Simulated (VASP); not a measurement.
Ba3Sm: single point with PBEsol

Ba3Sm:

```
Sm Ba
1.0
    -2.99064    2.99064    5.92552
     2.99064   -2.99064    5.92552
     2.99064    2.99064   -5.92552
Sm Ba
1 3
Direct
  0.00000 0.00000 0.00000
  0.50000 0.50000 0.00000
  0.25000 0.75000 0.50000
  0.75000 0.25000 0.50000
```

The cell comes from a database or a generator and needn't be the stable form of this composition.

```
Program                : VASP 6.6.1
Task                   : single point
Functional             : PBEsol
Potentials or basis    : VASP PAW PBE potentials, release 64 (Sm, Ba_sv)
Cutoff                 : 520 eV
k mesh                 : 6 × 6 × 6
Occupations            : gaussian, width 0.1 eV
Spin                   : collinear spin, ferromagnetic start
Starting moments       : [5.0, 0.0, 0.0, 0.0] μB
Further INCAR settings : ALGO = Normal; EDIFF = 1e-06; NBANDS = 35
```

The pressure is -0.7 GPa and the band gap on the k mesh is none (metal or under the smearing width). The net moment is 6.73 μB per cell. The site moments are Sm +5.64; Ba +0.05 μB and the valence electrons inside the program's atomic spheres are Sm 13.55; Ba 7.94.

Levels at points of the mesh, in eV from the Fermi level:
Spin up:
```csv
k point,band 25,band 26,band 27,band 28,band 29,band 30
"(0.00, 0.00, 0.00)",-0.09,-0.06,-0.06,-0.01,0.58,0.58
"(0.50, 0.00, 0.00)",-0.06,0.00,0.11,0.17,0.39,0.42
"(0.50, 0.50, 0.00)",-0.07,-0.07,-0.05,0.59,0.72,0.77
"(0.50, 0.50, 0.50)",-0.07,-0.07,-0.07,-0.07,-0.06,0.33
```
Spin down:
```
           k point  band 16  band 17  band 18  band 19  band 20  band 21  band 22  band 23  band 24  band 25
(0.00, 0.00, 0.00)   -13.48    -2.95    -0.91    -0.19    -0.15     0.16     0.80     0.80     1.12     1.12
(0.50, 0.00, 0.00)   -13.48    -1.27    -1.14     0.07     0.36     0.42     0.59     0.63     0.86     0.93
(0.50, 0.50, 0.00)   -13.47    -1.18    -0.83    -0.45    -0.35     0.82     0.95     1.11     1.13     1.40
(0.50, 0.50, 0.50)   -13.53    -1.59    -1.44    -0.97    -0.78    -0.13    -0.13     0.60     0.81     1.97
```

Run time: 22 min on 1 thread of Intel(R) Xeon(R) 6975P-C (Granite Rapids), on a shared host, peak memory 0.75 GiB.

Caveat: the magnetic or orbital state may not be the lowest; the PAW data sets were made with another functional, which shifts forces and pressure a little; spin-orbit coupling is left out, which moves the levels of the heavy elements; without U or exact exchange the f levels are misplaced, which can close gaps and shift moments and volumes. The state reached can hang on the start; a lower one may exist.
